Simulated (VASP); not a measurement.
# Rb (Im-3m) in VASP: single point with HSE06

Aim: the single point of Rb with HSE06.

Program: VASP 6.6.1. These are calculated values, not measurements. Logs are shortened: lines on timing, memory, paths and dates and some standing lists are left out, and cuts for length are marked.

## Step 1: The cell of the first run

The structure is cubic, space group Im-3m (No. 229). The conventional cell has a = 5.585 Å, b = 5.585 Å, c = 5.585 Å, α = 90.00°, β = 90.00°, γ = 90.00°.

## Step 2: Single point, HSE06

Contents of POSCAR:

```
Rb
1.0
   -2.7925000000      2.7925000000      2.7925000000
    2.7925000000     -2.7925000000      2.7925000000
    2.7925000000      2.7925000000     -2.7925000000
Rb
1
Direct
    0.0000000000      0.0000000000      0.0000000000
```

Contents of INCAR.step1:

```
SYSTEM = Rb
PREC     = Accurate       ! precision mode
ENCUT    = 520            ! plane-wave cutoff, eV
EDIFF    = 1E-5           ! SCF threshold, eV
ISMEAR   = -1             ! smearing method
SIGMA    = 0.05           ! smearing width, eV
LREAL    = .False.        ! projectors in reciprocal space
LASPH    = .True.         ! aspherical terms in the spheres
NELM     = 60             ! most SCF steps
ALGO     = Normal         ! electronic algorithm
ISIF     = 2              ! what is computed and relaxed
LWAVE    = .True.         ! write WAVECAR
LCHARG   = .False.        ! write CHGCAR
GGA      = PE             ! functional
NBANDS   = 10             ! bands
LUSENCCL = .False.
```

Contents of INCAR.step2:

```
SYSTEM = Rb
PREC     = Accurate       ! precision mode
ENCUT    = 520            ! plane-wave cutoff, eV
EDIFF    = 1E-6           ! SCF threshold, eV
ISMEAR   = -1             ! smearing method
SIGMA    = 0.05           ! smearing width, eV
LREAL    = .False.        ! projectors in reciprocal space
LASPH    = .True.         ! aspherical terms in the spheres
NELM     = 60             ! most SCF steps
ALGO     = Normal         ! electronic algorithm
ISIF     = 2              ! what is computed and relaxed
LWAVE    = .False.        ! write WAVECAR
LCHARG   = .False.        ! write CHGCAR
GGA      = PE             ! functional
LHFCALC  = .True.         ! exact exchange
HFSCREEN = 0.2079         ! screening, 1/A
PRECFOCK = Normal       
ISTART   = 1            
NBANDS   = 10             ! bands
LUSENCCL = .False.
```

Contents of KPOINTS:

```
Automatic mesh
0
Gamma
  6 6 6
  0 0 0
```

Potentials or basis: VASP PAW PBE potentials, release 64 (Rb_sv).

Started as:

```console
cat potpaw_PBE.64/Rb_sv/POTCAR > POTCAR
cp INCAR.step1 INCAR
mpirun -np 1 vasp_std > vasp.out
cp INCAR.step2 INCAR
mpirun -np 1 vasp_std > vasp.out
```

OUTCAR:

```text
SYSTEM = Rb
   PREC = Accurate
   ENCUT = 520
   EDIFF = 1E-6
   ISMEAR = -1
   LREAL = .False.
   LASPH = .True.
   NELM = 60
   ISIF = 2
   GGA = PE
   LHFCALC = .True.
   HFSCREEN = 0.2079
   PRECFOCK = Normal
   ISTART = 1

 ion  position               nearest neighbor table
   1  0.000  0.000  0.000-

  LATTYP: Found a body centered cubic cell.
 ALAT       =     5.5850000000

  Lattice vectors:

 A1 = (  -2.7925000000,   2.7925000000,   2.7925000000)
 A2 = (   2.7925000000,  -2.7925000000,   2.7925000000)
 A3 = (   2.7925000000,   2.7925000000,  -2.7925000000)

Analysis of symmetry for initial positions (statically):
=====================================================================
 Subroutine PRICEL returns:
 Original cell was already a primitive cell.

 Routine SETGRP: Setting up the symmetry group for a
 body centered cubic supercell.

 Subroutine GETGRP returns: Found 48 space group operations
 (whereof 48 operations were pure point group operations)
 out of a pool of 48 trial point group operations.

The static configuration has the point symmetry O_h .

Analysis of symmetry for dynamics (positions and initial velocities):
=====================================================================
 Subroutine PRICEL returns:
 Original cell was already a primitive cell.

 Routine SETGRP: Setting up the symmetry group for a
 body centered cubic supercell.

 Subroutine GETGRP returns: Found 48 space group operations
 (whereof 48 operations were pure point group operations)
 out of a pool of 48 trial point group operations.

The dynamic configuration has the point symmetry O_h .

 Subroutine INISYM returns: Found 48 space group operations
 (whereof 48 operations are pure point group operations),
 and found     1 'primitive' translations

----------------------------------------------------------------------------------------

                                     Primitive cell

  volume of cell :      87.1043

  direct lattice vectors                    reciprocal lattice vectors
    -2.792500000  2.792500000  2.792500000     0.000000000  0.179051030  0.179051030
     2.792500000 -2.792500000  2.792500000     0.179051030  0.000000000  0.179051030
     2.792500000  2.792500000 -2.792500000     0.179051030  0.179051030  0.000000000

  length of vectors
     4.836751880  4.836751880  4.836751880     0.253216394  0.253216394  0.253216394

  position of ions in fractional coordinates (direct lattice)
     0.000000000  0.000000000  0.000000000

  ion indices of the primitive-cell ions
   primitive index   ion index
                 1           1

----------------------------------------------------------------------------------------

 KPOINTS: Automatic mesh

Automatic generation of k-mesh.
 Grid dimensions read from file:
 generate k-points for:    6    6    6

 Generating k-lattice:

  Cartesian coordinates                     Fractional coordinates (reciprocal lattice)
     0.000000000  0.029841838  0.029841838     0.166666667  0.000000000  0.000000000
     0.029841838  0.000000000  0.029841838     0.000000000  0.166666667  0.000000000
     0.029841838  0.029841838  0.000000000     0.000000000  0.000000000  0.166666667

  Length of vectors
     0.042202732  0.042202732  0.042202732

  Shift w.r.t. Gamma in fractional coordinates (k-lattice)
     0.000000000  0.000000000  0.000000000

 Subroutine IBZKPT returns following result:
 ===========================================

 Found     16 irreducible k-points:

 Following reciprocal coordinates:
            Coordinates               Weight
  0.000000  0.000000  0.000000      1.000000
  0.166667  0.000000  0.000000     12.000000
  0.333333  0.000000  0.000000     12.000000
  0.500000  0.000000  0.000000      6.000000
  0.166667  0.166667  0.000000     24.000000
  0.333333  0.166667  0.000000     48.000000
[... 8 lines left out ...]
  0.500000  0.500000  0.333333     12.000000
  0.500000  0.500000  0.500000      1.000000
   k-points           NKPTS =     16   k-points in BZ     NKDIM =    216   number of bands    NBANDS=     10
   number of dos      NEDOS =    301   number of ions     NIONS =      1
   total plane-waves  NPLWV =  46656
   dimension x,y,z NGX =    36 NGY =   36 NGZ =   36
   dimension x,y,z NGXF=    72 NGYF=   72 NGZF=   72
   ions per type =               1
   NGX,Y,Z   is equivalent  to a cutoff of  12.37, 12.37, 12.37 a.u.
   NGXF,Y,Z  is equivalent  to a cutoff of  24.75, 24.75, 24.75 a.u.
 SYSTEM =  Rb
   PREC   = accura    normal or accurate (medium, high low for compatibility)
   ISTART =      1    job   : 0-new  1-cont  2-samecut
   ICHARG =      0    charge: 1-file 2-atom 10-const
   ISPIN  =      1    spin polarized calculation?
   LNONCOLLINEAR =      F non collinear calculations
   LSORBIT =      F    spin-orbit coupling
   LASPH  =      T    aspherical Exc in radial PAW
   ENCUT  =  520.0 eV  38.22 Ry    6.18 a.u.   8.99  8.99  8.99*2*pi/ulx,y,z
   NELM   =     60;   NELMIN=  2; NELMDL=  0     # of ELM steps
   EDIFF  = 0.1E-05   stopping-criterion for ELM
   LREAL  =      F    real-space projection
   EDIFFG = 0.1E-04   stopping-criterion for IOM
   NSW    =      0    number of steps for IOM
   IBRION =     -1    ionic relax: 0-MD 1-quasi-New 2-CG
   NFREE  =      0    steps in history (QN), initial steepest desc. (CG)
   ISIF   =      2    stress and relaxation
   ISYM   =      3    0-nonsym 1-usesym 2-fastsym
   POTIM  = 0.5000    time-step for ionic-motion
   TEBEG  =    0.0;   TEEND  =   0.0 temperature during run
   PSTRESS=    0.0 pullay stress
   NELECT =       9.0000    total number of electrons
   NUPDOWN=      -1.0000    fix difference up-down
   EMIN   =  10.00;   EMAX   =-10.00  energy-range for DOS
   EFERMI =   0.00;   METHOD = LEGACY
   ISMEAR =    -1;   SIGMA  =   0.05  broadening in eV -4-tet -1-fermi 0-gaus
   EFERMI_NEDOS =   21; number of points for ismear=-14 and -15
   IALGO  =     38    algorithm
   IMIX   =      1    mixing-type and parameters
     AMIX     =   0.40;   BMIX     =  1.00
     AMIX_MAG =   1.60;   BMIX_MAG =  1.00
  volume/ion in A,a.u.               =      87.10       587.81
  Fermi-wavevector in a.u.,A,eV,Ry     =   0.768203  1.451693  8.029279  0.590135
  Thomas-Fermi vector in A             =   1.868925
   LORBIT       =      0    0 simple, 1 ext, 2 COOP (PROOUT), +10 PAW based schemes
   GGA     = PE    functional components
   LHFCALC =     T    Hartree Fock is set to
   PRECFOCK=normal    Normal, Fast or Accurate (Low or Medium for compatibility)
   ENCUT4O =  -1.0   cutoff for four orbital integrals eV
   NKREDX  =     1    reduce k-point grid by
   NKREDY  =     1    reduce k-point grid by
   NKREDZ  =     1    reduce k-point grid by
   AEXX    =    0.2500 exact exchange contribution
   HFSCREEN=    0.2079 screening length (either q_TF or 0.3 A-1)
   HFSCREENC=   0.2079 screening length for correlation (either q_TF or 0.3 A-1)
   ENCUTFOCK=  -1.0 apply spherical cutoff to Coloumb kernel
   IVDW    =     0    specifies the selected vdW correction
   LEPSILON=     F    determine dielectric tensor
   LRPA    =     F    only Hartree local field effects (RPA)
 non-spin polarized calculation
  energy-cutoff  :      520.00
  volume of cell :       87.10
 maximum number of plane-waves:      2382
  NGX = 28; NGY = 28; NGZ = 28

 number of electron       9.0000000 magnetization

 Free energy of the ion-electron system (eV)
  ---------------------------------------------------
  ext. energy  EPLUGINS =         0.00000000
  ---------------------------------------------------
  free energy    TOTEN  =        -0.98894629 eV

  energy without entropy =       -0.97347785  energy(sigma->0) =       -0.98121207

 E-fermi :   0.1740     XC(G=0):  -4.8050

 val. band max:       -0.0864157406   @ k =   0.1667   0.1667   0.1667
 cond. band min:       0.1865665019   @ k =   0.3333   0.1667   0.0000
 fundamental gap:      0.2729822426
 Fermi energy:         0.1740373489

 k-point     1 :       0.0000    0.0000    0.0000
  band No.  band energies     occupation
      1     -31.2775      2.00000
      2     -14.1404      2.00000
      3     -14.1404      2.00000
      4     -14.1404      2.00000
      5      -2.2071      2.00000
      6       4.3128      0.00000
      7       4.3128      0.00000
      8       4.3128      0.00000
      9       5.3053      0.00000
     10       5.3053      0.00000

 k-point     2 :       0.1667    0.0000    0.0000
  band No.  band energies     occupation
      1     -31.2762      2.00000
      2     -14.1702      2.00000
      3     -14.1498      2.00000
      4     -14.1404      2.00000
      5      -1.8116      2.00000
      6       3.6245      0.00000
      7       3.8787      0.00000
      8       4.6351      0.00000
      9       5.0210      0.00000
     10       5.1852      0.00000

 k-point     3 :       0.3333    0.0000    0.0000
  band No.  band energies     occupation
      1     -31.2734      2.00000
      2     -14.2277      2.00000
      3     -14.1686      2.00000
      4     -14.1403      2.00000
      5      -0.7411      2.00000
      6       2.2204      0.00000
      7       3.3080      0.00000
      8       5.1638      0.00000
      9       5.2661      0.00000
     10       5.5533      0.00000

 k-point     4 :       0.5000    0.0000    0.0000
  band No.  band energies     occupation
      1     -31.2720      2.00000
      2     -14.2554      2.00000
      3     -14.1779      2.00000
      4     -14.1403      2.00000
      5       0.4746      0.00489
      6       0.9936      0.00000
      7       3.0911      0.00000
      8       4.9512      0.00000
      9       5.7140      0.00000
     10       6.0378      0.00000
[... 118 lines left out ...]
 k-point    14 :      -0.3333    0.3333    0.3333
  band No.  band energies     occupation
      1     -31.2699      2.00000
      2     -14.2159      2.00000
      3     -14.2000      2.00000
      4     -14.2000      2.00000
      5       0.4590      0.00668
      6       2.1248      0.00000
      7       3.5610      0.00000
      8       3.5610      0.00000
      9       4.0229      0.00000
     10       5.9307      0.00000

 k-point    15 :       0.5000    0.5000    0.3333
  band No.  band energies     occupation
      1     -31.2687      2.00000
      2     -14.2297      2.00000
      3     -14.2104      2.00000
      4     -14.2014      2.00000
      5       1.3811      0.00000
      6       1.5378      0.00000
      7       3.0712      0.00000
      8       3.5835      0.00000
      9       4.3157      0.00000
     10       6.4128      0.00000

 k-point    16 :       0.5000    0.5000    0.5000
  band No.  band energies     occupation
      1     -31.2677      2.00000
      2     -14.2212      2.00000
      3     -14.2212      2.00000
      4     -14.2212      2.00000
      5       1.6005      0.00000
      6       1.6005      0.00000
      7       3.7473      0.00000
      8       3.7473      0.00000
      9       3.7473      0.00000
     10       5.6184      0.00000

------------------------ aborting loop because EDIFF is reached ----------------------------------------

  FORCE on cell =-STRESS in cart. coord.  units (eV):
  Direction    XX          YY          ZZ          XY          YZ          ZX
  --------------------------------------------------------------------------------------
  -------------------------------------------------------------------------------------
  Total        0.1324941      0.1324941      0.1324941      0.0000000      0.0000000     -0.0000000
  in kB        2.4370674      2.4370674      2.4370674      0.0000000      0.0000000     -0.0000000
  external PRESSURE =       2.4370674 kB  Pullay stress =       0.0000000 kB

 VOLUME and BASIS-vectors are now :
 -----------------------------------------------------------------------------
  energy-cutoff  :      520.00
  volume of cell :       87.10
      direct lattice vectors                 reciprocal lattice vectors
    -2.792500000  2.792500000  2.792500000     0.000000000  0.179051030  0.179051030
     2.792500000 -2.792500000  2.792500000     0.179051030  0.000000000  0.179051030
     2.792500000  2.792500000 -2.792500000     0.179051030  0.179051030  0.000000000

 POSITION                                       TOTAL-FORCE (eV/Angst)
 -----------------------------------------------------------------------------------
      0.00000      0.00000      0.00000         0.000000      0.000000     -0.000000
 -----------------------------------------------------------------------------------
    total drift:                               -0.000000     -0.000000     -0.000000

  FREE ENERGIE OF THE ION-ELECTRON SYSTEM (eV)
  ---------------------------------------------------
  free  energy   TOTEN  =        -0.9889462949 eV

  energy  without entropy=       -0.9734778482  energy(sigma->0) =       -0.98121207
```

Wall time 30 min (1 × NVIDIA H100 80GB with 1 thread of AMD EPYC 7R13 (Zen 3), shared host); peak memory 1.3 GiB.

Results:

```yaml
Free_energy: -0.9889 eV
Pressure: 0.2 GPa
Band_gap_on_the_k_mesh: zero (an odd number of electrons rules out a gap without spin polarisation)
```

Levels at points of the mesh, in eV from the Fermi level:
| k point | band 2 | band 3 | band 4 | band 5 | band 6 | band 7 |
| --- | --- | --- | --- | --- | --- | --- |
| (0.00, 0.00, 0.00) | -14.31 | -14.31 | -14.31 | -2.38 | 4.14 | 4.14 |
| (0.50, 0.00, 0.00) | -14.43 | -14.35 | -14.31 | 0.30 | 0.82 | 2.92 |
| (0.50, 0.50, 0.50) | -14.40 | -14.40 | -14.40 | 1.43 | 1.43 | 3.57 |

Caveat: the PAW data sets were made with another functional, which shifts forces and pressure a little.

The gap in the log of VASP goes by the Fermi energy; the results here count the filled bands.